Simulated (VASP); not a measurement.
# TiPd (P4/mmm) in VASP: further runs

The runs below take TiPd through single point, with r2SCAN.

All numbers are computed with VASP 6.6.1; they aren't measurements. Logs are shortened: lines on timing, memory, paths and dates and some standing lists are left out, and cuts for length are marked.

## Step 1: The cell of the first run

Symmetry: P4/mmm, No. 123, tetragonal system. The conventional cell has a = 3.180 Å, b = 3.180 Å, c = 3.132 Å, α = 90.00°, β = 90.00°, γ = 90.00°. Within 3.6 Å of Ti (site symmetry 4/mmm) lie 8 Pd at 2.74 Å and 6 Ti at 3.13 to 3.18 Å. Within 3.6 Å of Pd (site symmetry 4/mmm) lie 8 Ti at 2.74 Å and 6 Pd at 3.13 to 3.18 Å.

## Step 2: Single point, r2SCAN (strain +0.000 along x and y, -0.015 along z)

Input file POSCAR:

```
TiPd
1.0
    3.1800000000      0.0000000000      0.0000000000
    0.0000000000      3.1800000000      0.0000000000
    0.0000000000      0.0000000000      3.1323000000
Ti Pd
1 1
Direct
    0.5000000000      0.5000000000      0.5000000000
    0.0000000000      0.0000000000      0.0000000000
```

Input file INCAR.step1:

```
SYSTEM = TiPd
  ALGO = Normal
  EDIFF = 1E-4
  ENCUT = 520
  GGA = PE
  ISMEAR = 0
  LASPH = .TRUE.
  LCHARG = .FALSE.
  LREAL = .FALSE.
  LWAVE = .TRUE.
  NBANDS = 18
  NELM = 80
  PREC = Accurate
  SIGMA = 0.15
```

Input file INCAR.step2:

```
SYSTEM = TiPd
  ALGO = Normal
  EDIFF = 1E-6
  ENCUT = 520
  ISIF = 2
  ISMEAR = 0
  ISTART = 1
  LASPH = .TRUE.
  LCHARG = .FALSE.
  LMIXTAU = .TRUE.
  LREAL = .FALSE.
  LWAVE = .FALSE.
  METAGGA = R2SCAN
  NBANDS = 18
  NELM = 80
  PREC = Accurate
  SIGMA = 0.15
```

Input file KPOINTS:

```
k-points
0
G
  16 16 16
  0 0 0
```

Potentials or basis: VASP PAW PBE potentials, release 64 (Ti_sv, Pd).

On the command line:

```
> cat potpaw_PBE.64/Ti_sv/POTCAR potpaw_PBE.64/Pd/POTCAR > POTCAR
> cp INCAR.step1 INCAR
> mpirun -np 1 vasp_std > vasp.out
> cp INCAR.step2 INCAR
> mpirun -np 1 vasp_std > vasp.out
```

OUTCAR:

```text
SYSTEM = TiPd
   EDIFF = 1E-6
   ENCUT = 520
   ISIF = 2
   ISMEAR = 0
   ISTART = 1
   LASPH = .TRUE.
   LREAL = .FALSE.
   METAGGA = R2SCAN
   NELM = 80
   PREC = Accurate

 ion  position               nearest neighbor table
   1  0.500  0.500  0.500-   2 2.74   2 2.74   2 2.74   2 2.74   2 2.74   2 2.74   2 2.74   2 2.74

   2  0.000  0.000  0.000-   1 2.74   1 2.74   1 2.74   1 2.74   1 2.74   1 2.74   1 2.74   1 2.74

  LATTYP: Found a simple tetragonal cell.
 ALAT       =     3.1800000000
 C/A-ratio  =     0.9850000000

  Lattice vectors:

 A1 = (   3.1800000000,   0.0000000000,   0.0000000000)
 A2 = (   0.0000000000,   3.1800000000,   0.0000000000)
 A3 = (   0.0000000000,   0.0000000000,   3.1323000000)

Analysis of symmetry for initial positions (statically):
=====================================================================
 Subroutine PRICEL returns:
 Original cell was already a primitive cell.

 Routine SETGRP: Setting up the symmetry group for a
 simple tetragonal supercell.

 Subroutine GETGRP returns: Found 16 space group operations
 (whereof 16 operations were pure point group operations)
 out of a pool of 16 trial point group operations.

The static configuration has the point symmetry D_4h.

Analysis of symmetry for dynamics (positions and initial velocities):
=====================================================================
 Subroutine PRICEL returns:
 Original cell was already a primitive cell.

 Routine SETGRP: Setting up the symmetry group for a
 simple tetragonal supercell.

 Subroutine GETGRP returns: Found 16 space group operations
 (whereof 16 operations were pure point group operations)
 out of a pool of 16 trial point group operations.

The dynamic configuration has the point symmetry D_4h.

 Subroutine INISYM returns: Found 16 space group operations
 (whereof 16 operations are pure point group operations),
 and found     1 'primitive' translations

----------------------------------------------------------------------------------------

                                     Primitive cell

  volume of cell :      31.6751

  direct lattice vectors                    reciprocal lattice vectors
     3.180000000  0.000000000  0.000000000     0.314465409  0.000000000  0.000000000
     0.000000000  3.180000000  0.000000000     0.000000000  0.314465409  0.000000000
     0.000000000  0.000000000  3.132300000     0.000000000  0.000000000  0.319254222
[... 82 lines left out ...]
   ENCUT  =  520.0 eV  38.22 Ry    6.18 a.u.   5.91  5.91  5.82*2*pi/ulx,y,z
   NELM   =     80;   NELMIN=  2; NELMDL=  0     # of ELM steps
   EDIFF  = 0.1E-05   stopping-criterion for ELM
   LREAL  =      F    real-space projection
   EDIFFG = 0.1E-04   stopping-criterion for IOM
   NSW    =      0    number of steps for IOM
   IBRION =     -1    ionic relax: 0-MD 1-quasi-New 2-CG
   NFREE  =      0    steps in history (QN), initial steepest desc. (CG)
   ISIF   =      2    stress and relaxation
   ISYM   =      2    0-nonsym 1-usesym 2-fastsym
   POTIM  = 0.5000    time-step for ionic-motion
   TEBEG  =    0.0;   TEEND  =   0.0 temperature during run
   PSTRESS=    0.0 pullay stress
   NELECT =      22.0000    total number of electrons
   NUPDOWN=      -1.0000    fix difference up-down
   EMIN   =  10.00;   EMAX   =-10.00  energy-range for DOS
   EFERMI =   0.00;   METHOD = LEGACY
   ISMEAR =     0;   SIGMA  =   0.15  broadening in eV -4-tet -1-fermi 0-gaus
   EFERMI_NEDOS =   21; number of points for ismear=-14 and -15
   IALGO  =     38    algorithm
   IMIX   =      4    mixing-type and parameters
     AMIX     =   0.40;   BMIX     =  1.00
     AMIX_MAG =   1.60;   BMIX_MAG =  1.00
  volume/ion in A,a.u.               =      15.84       106.88
  Fermi-wavevector in a.u.,A,eV,Ry     =   1.449806  2.739736 28.598591  2.101937
  Thomas-Fermi vector in A             =   2.567490
   LORBIT       =      0    0 simple, 1 ext, 2 COOP (PROOUT), +10 PAW based schemes
   METAGGA = R2SCAN    functional components
   LHFCALC =     F    Hartree Fock is set to
   AEXX    =    0.0000 exact exchange contribution
   IVDW    =     0    specifies the selected vdW correction
   LEPSILON=     F    determine dielectric tensor
   LRPA    =     F    only Hartree local field effects (RPA)
 non-spin polarized calculation
 Gauss-broadening in eV      SIGMA  =   0.15
  energy-cutoff  :      520.00
  volume of cell :       31.68
 maximum number of plane-waves:       880
 NGX is ok and might be reduce to    24
   NGX = 11   NGY = 11   NGZ = 11

 number of electron      21.9999997 magnetization

 Free energy of the ion-electron system (eV)
  ---------------------------------------------------
  ext. energy  EPLUGINS =         0.00000000
  ---------------------------------------------------
  free energy    TOTEN  =       -36.85919225 eV

  energy without entropy =      -36.82688686  energy(sigma->0) =      -36.84303955

 E-fermi :   9.8692     XC(G=0): -13.4009

 val. band max:        9.8690809096   @ k =   0.2500   0.1250   0.0000
 cond. band min:       9.8708339251   @ k =   0.3125   0.2500   0.0000
 fundamental gap:      0.0017530155
 Fermi energy:         9.8692214191

 k-point     1 :       0.0000    0.0000    0.0000
  band No.  band energies     occupation
      1     -50.1359      2.00000
      2     -25.2468      2.00000
      3     -25.2468      2.00000
      4     -25.2229      2.00000
      5       2.0706      2.00000
      6       4.3713      2.00000
[... 481 lines left out ...]
      5       4.6977      2.00000
      6       5.4185      2.00000
[... 10 lines left out ...]
     17      22.2722      0.00000
     18      23.2126      0.00000

 [... further k-points ...]

------------------------ aborting loop because EDIFF is reached ----------------------------------------

  FORCE on cell =-STRESS in cart. coord.  units (eV):
  Direction    XX          YY          ZZ          XY          YZ          ZX
  --------------------------------------------------------------------------------------
  -------------------------------------------------------------------------------------
  Total       -0.1042638     -0.1042638     -0.2161181      0.0000000      0.0000000     -0.0000000
  in kB       -5.2738347     -5.2738347    -10.9316088      0.0000000      0.0000000     -0.0000000
  external PRESSURE =      -7.1597594 kB  Pullay stress =       0.0000000 kB

 VOLUME and BASIS-vectors are now :
 -----------------------------------------------------------------------------
  energy-cutoff  :      520.00
  volume of cell :       31.68
      direct lattice vectors                 reciprocal lattice vectors
     3.180000000  0.000000000  0.000000000     0.314465409  0.000000000  0.000000000
     0.000000000  3.180000000  0.000000000     0.000000000  0.314465409  0.000000000
     0.000000000  0.000000000  3.132300000     0.000000000  0.000000000  0.319254222

 POSITION                                       TOTAL-FORCE (eV/Angst)
 -----------------------------------------------------------------------------------
      1.59000      1.59000      1.56615         0.000000      0.000000      0.000000
      0.00000      0.00000      0.00000         0.000000      0.000000      0.000000
 -----------------------------------------------------------------------------------
    total drift:                                0.000000      0.000000     -0.000000

  FREE ENERGIE OF THE ION-ELECTRON SYSTEM (eV)
  ---------------------------------------------------
  free  energy   TOTEN  =       -36.8591922459 eV

  energy  without entropy=      -36.8268868569  energy(sigma->0) =      -36.84303955
```

OUTCAR.step1:

```text
SYSTEM = TiPd
   EDIFF = 1E-4
   ENCUT = 520
   GGA = PE
   ISMEAR = 0
   LASPH = .TRUE.
   LREAL = .FALSE.
[... 727 lines left out ...]
      1.59000      1.59000      1.56615         0.000000      0.000000      0.000000
      0.00000      0.00000      0.00000         0.000000      0.000000      0.000000
 -----------------------------------------------------------------------------------
    total drift:                                0.000000      0.000000     -0.000000

  FREE ENERGIE OF THE ION-ELECTRON SYSTEM (eV)
  ---------------------------------------------------
  free  energy   TOTEN  =       -13.9951942809 eV

  energy  without entropy=      -13.9589798267  energy(sigma->0) =      -13.97708705
```

It took 8.6 min on 1 thread of Intel Xeon 8259CL, shared host; peak memory 0.35 GiB.

Results:

* Free energy: -36.8592 eV
* Pressure: -0.7 GPa
* Band gap on the k mesh: zero (bands 11 and 12 overlap by 2.28 eV)

Stress tensor (GPa, compression positive):
```
-0.53  0.00  0.00
 0.00 -0.53  0.00
 0.00  0.00 -1.09
```

Caveat: the cell differs from its parent crystal (strain +0.000 along x and y, -0.015 along z); the PAW data sets were made with another functional, which shifts forces and pressure a little.

## Step 3: Single point, r2SCAN (strain +0.000 along x and y, +0.030 along z)

Edit POSCAR of step 2 so:

```diff
@@ -4,3 +4,3 @@
     0.0000000000      3.1800000000      0.0000000000
-    0.0000000000      0.0000000000      3.1323000000
+    0.0000000000      0.0000000000      3.2754000000
 Ti Pd
```

Input file INCAR.step1:

```
PREC     = Accurate       # precision mode
ENCUT    = 520            # plane-wave cutoff, eV
ISMEAR   = 0              # smearing method
SIGMA    = 0.15           # smearing width, eV
LREAL    = False          # projectors in reciprocal space
LASPH    = True           # aspherical terms in the spheres
NELM     = 80             # most SCF steps
NBANDS   = 18             # bands
GGA      = PE             # functional
ALGO     = Normal         # electronic algorithm
EDIFF    = 1E-4           # SCF threshold, eV
LWAVE    = True           # write WAVECAR
LCHARG   = False          # write CHGCAR
```

Input file INCAR.step2:

```
PREC     = Accurate       # precision mode
ENCUT    = 520            # plane-wave cutoff, eV
EDIFF    = 1E-7           # SCF threshold, eV
ISMEAR   = 0              # smearing method
SIGMA    = 0.15           # smearing width, eV
LREAL    = False          # projectors in reciprocal space
LASPH    = True           # aspherical terms in the spheres
NELM     = 80             # most SCF steps
ALGO     = Normal         # electronic algorithm
ISIF     = 2              # what is computed and relaxed
LWAVE    = False          # write WAVECAR
LCHARG   = True           # write CHGCAR
METAGGA  = R2SCAN         # meta-GGA
LMIXTAU  = True         
LELF     = True           # ELF
LVHAR    = True         
NBANDS   = 18             # bands
ISTART   = 1
```

Input file KPOINTS:

```
Automatic mesh
0
Gamma
  16 16 16
```

Potentials or basis: VASP PAW PBE potentials, release 64 (Ti_sv, Pd).

On the command line:

```
> cat potpaw_PBE.64/Ti_sv/POTCAR potpaw_PBE.64/Pd/POTCAR > POTCAR
> cp INCAR.step1 INCAR
> mpirun -np 1 vasp_std > vasp.out
> cp INCAR.step2 INCAR
> mpirun -np 1 vasp_std > vasp.out
```

OUTCAR:

```text
PREC = Accurate
   ENCUT = 520
   EDIFF = 1E-7
   ISMEAR = 0
   LREAL = False
   LASPH = True
   NELM = 80
   ISIF = 2
   METAGGA = R2SCAN
   ISTART = 1

 ion  position               nearest neighbor table
   1  0.500  0.500  0.500-   2 2.78   2 2.78   2 2.78   2 2.78   2 2.78   2 2.78   2 2.78   2 2.78

   2  0.000  0.000  0.000-   1 2.78   1 2.78   1 2.78   1 2.78   1 2.78   1 2.78   1 2.78   1 2.78

  LATTYP: Found a simple tetragonal cell.
 ALAT       =     3.1800000000
 C/A-ratio  =     1.0300000000

[... 695 lines left out ...]

  FORCE on cell =-STRESS in cart. coord.  units (eV):
  Direction    XX          YY          ZZ          XY          YZ          ZX
  --------------------------------------------------------------------------------------
  -------------------------------------------------------------------------------------
  Total       -1.5483127     -1.5483127     -1.4694331      0.0000000      0.0000000      0.0000000
  in kB      -74.8946269    -74.8946269    -71.0790842      0.0000000      0.0000000      0.0000000
  external PRESSURE =     -73.6227793 kB  Pullay stress =       0.0000000 kB

 VOLUME and BASIS-vectors are now :
 -----------------------------------------------------------------------------
  energy-cutoff  :      520.00
  volume of cell :       33.12
      direct lattice vectors                 reciprocal lattice vectors
     3.180000000  0.000000000  0.000000000     0.314465409  0.000000000  0.000000000
     0.000000000  3.180000000  0.000000000     0.000000000  0.314465409  0.000000000
     0.000000000  0.000000000  3.275400000     0.000000000  0.000000000  0.305306222

 POSITION                                       TOTAL-FORCE (eV/Angst)
 -----------------------------------------------------------------------------------
      1.59000      1.59000      1.63770         0.000000      0.000000      0.000000
      0.00000      0.00000      0.00000         0.000000      0.000000      0.000000
 -----------------------------------------------------------------------------------
    total drift:                                0.000000      0.000000     -0.000000

  FREE ENERGIE OF THE ION-ELECTRON SYSTEM (eV)
  ---------------------------------------------------
  free  energy   TOTEN  =       -36.8227473128 eV

  energy  without entropy=      -36.7882545351  energy(sigma->0) =      -36.80550092
```

OUTCAR.step1:

```text
PREC = Accurate
   ENCUT = 520
   ISMEAR = 0
   LREAL = False
   LASPH = True
[... 728 lines left out ...]
      1.59000      1.59000      1.63770         0.000000      0.000000      0.000000
      0.00000      0.00000      0.00000         0.000000      0.000000      0.000000
 -----------------------------------------------------------------------------------
    total drift:                                0.000000      0.000000     -0.000000

  FREE ENERGIE OF THE ION-ELECTRON SYSTEM (eV)
  ---------------------------------------------------
  free  energy   TOTEN  =       -13.9817137632 eV

  energy  without entropy=      -13.9436001499  energy(sigma->0) =      -13.96265696
```

OSZICAR.step1:

```text
N       E                     dE             d eps       ncg     rms          rms(c)
DAV:   1     0.194334994884E+03    0.19433E+03   -0.11226E+04 14580   0.138E+03
DAV:   2    -0.176817417039E+01   -0.19610E+03   -0.19034E+03 15318   0.365E+02
DAV:   3    -0.156257190241E+02   -0.13858E+02   -0.13691E+02 22692   0.884E+01
DAV:   4    -0.162586911842E+02   -0.63297E+00   -0.62937E+00 17736   0.150E+01
DAV:   5    -0.162760918628E+02   -0.17401E-01   -0.17397E-01 17840   0.243E+00    0.104E+01
DAV:   6    -0.148472216624E+02    0.14289E+01   -0.15078E+01 15478   0.332E+01    0.921E+00
DAV:   7    -0.142159004570E+02    0.63132E+00   -0.10337E+01 15672   0.242E+01    0.354E+00
DAV:   8    -0.139820363520E+02    0.23386E+00   -0.76294E-01 15830   0.777E+00    0.981E-01
DAV:   9    -0.139857364574E+02   -0.37001E-02   -0.82822E-02 16132   0.237E+00    0.671E-01
DAV:  10    -0.139819951606E+02    0.37413E-02   -0.20203E-02 16458   0.126E+00    0.181E-01
DAV:  11    -0.139817767879E+02    0.21837E-03   -0.13799E-03 16130   0.288E-01    0.811E-02
DAV:  12    -0.139817137632E+02    0.63025E-04   -0.26339E-04 11742   0.169E-01
   1 F= -.13981714E+02 E0= -.13962657E+02  d E =-.381136E-01
```

Run time: 9.8 min. Hardware: 1 thread of Intel Xeon 8259CL, shared host; peak memory 0.36 GiB.

What came out:

| Property | Result |
| --- | --- |
| Free energy | -36.8227 eV |
| Pressure | -7.4 GPa |
| Band gap on the k mesh | zero (bands 11 and 12 overlap by 2.15 eV) |

Stress tensor (GPa, compression positive):
```
-7.49  0.00  0.00
 0.00 -7.49  0.00
 0.00  0.00 -7.11
```

Caveat: the cell differs from its parent crystal (strain +0.000 along x and y, +0.030 along z); the cell stands under tension; the PAW data sets were made with another functional, which shifts forces and pressure a little.

## Step 4: Single point, r2SCAN (strain +0.030 along x and y, +0.000 along z)

Input file POSCAR:

```
TiPd
1.0
    3.2754000000      0.0000000000      0.0000000000
    0.0000000000      3.2754000000      0.0000000000
    0.0000000000      0.0000000000      3.1800000000
Ti Pd
1 1
Direct
    0.5000000000      0.5000000000      0.5000000000
    0.0000000000      0.0000000000      0.0000000000
```

Input file INCAR.step1:

```
PREC = Accurate ; ENCUT = 520
ISMEAR = 0 ; SIGMA = 0.15
LREAL = False ; LASPH = True
NELM = 100 ; NBANDS = 18
GGA = PE ; ALGO = Normal
EDIFF = 1E-4 ; LWAVE = True
LCHARG = False
```

Input file INCAR.step2:

```
PREC = Accurate ; ENCUT = 520
EDIFF = 1E-6 ; ISMEAR = 0
SIGMA = 0.15 ; LREAL = False
LASPH = True ; NELM = 100
ALGO = Normal ; ISIF = 2
LWAVE = False ; LCHARG = False
METAGGA = R2SCAN ; LMIXTAU = True
NBANDS = 18 ; ISTART = 1
```

Input file KPOINTS:

```
regular mesh
0
Gamma
  16 16 16
```

On the command line:

```
> cat potpaw_PBE.64/Ti_sv/POTCAR potpaw_PBE.64/Pd/POTCAR > POTCAR
> cp INCAR.step1 INCAR
> mpirun -np 1 vasp_std > vasp.out
> cp INCAR.step2 INCAR
> mpirun -np 1 vasp_std > vasp.out
```

Wall time 8.9 min (1 thread of Intel Xeon 8259CL, shared host); peak memory 0.36 GiB.

The run converged. Its results:

```yaml
Free_energy: -36.7666 eV
Pressure: -11.0 GPa
Band_gap_on_the_k_mesh: zero (bands 11 and 12 overlap by 1.99 eV)
```

Stress tensor (GPa, compression positive):
```
-10.78   0.00   0.00
  0.00 -10.78   0.00
  0.00   0.00 -11.39
```

Levels at points of the mesh, in eV from the Fermi level:
```tsv
k point	band 9	band 10	band 11	band 12	band 13	band 14
(0.00, 0.00, 0.00)	-2.93	-2.93	0.37	0.56	1.96	2.00
(0.50, 0.00, 0.00)	-3.20	-2.60	-0.80	-0.73	0.30	0.52
(0.50, 0.50, 0.00)	-2.03	-0.91	0.20	0.20	0.71	2.01
(0.00, 0.00, 0.50)	-3.36	-2.67	-0.64	-0.44	0.29	0.29
(0.50, 0.00, 0.50)	-1.95	-0.67	0.40	0.42	0.95	1.97
(0.50, 0.50, 0.50)	-1.87	-1.66	-1.66	-1.58	2.21	2.32
```

Caveat: the cell differs from its parent crystal (strain +0.030 along x and y, +0.000 along z); the cell stands under tension; the PAW data sets were made with another functional, which shifts forces and pressure a little.

## Step 5: Overview

```csv
cell,gap on the mesh (eV),pressure (GPa)
"a = 3.180, b = 3.180, c = 3.132 Å, 2 atoms",none,-0.7
"a = 3.180, b = 3.180, c = 3.275 Å, 2 atoms",none,-7.4
"a = 3.275, b = 3.275, c = 3.180 Å, 2 atoms",none,-11.0
```

Alike in all rows: task single point; level r2SCAN; potentials or basis VASP PAW PBE potentials, release 64 (Ti_sv, Pd); no spin polarisation; k mesh 16 × 16 × 16; cutoff (eV) 520; smearing gaussian 0.15 eV.

Caveats: the PAW data sets were made with another functional, which shifts forces and pressure a little; the cell stands under tension (at least some runs).

Absolute energies hang on the potentials; compare differences alone.
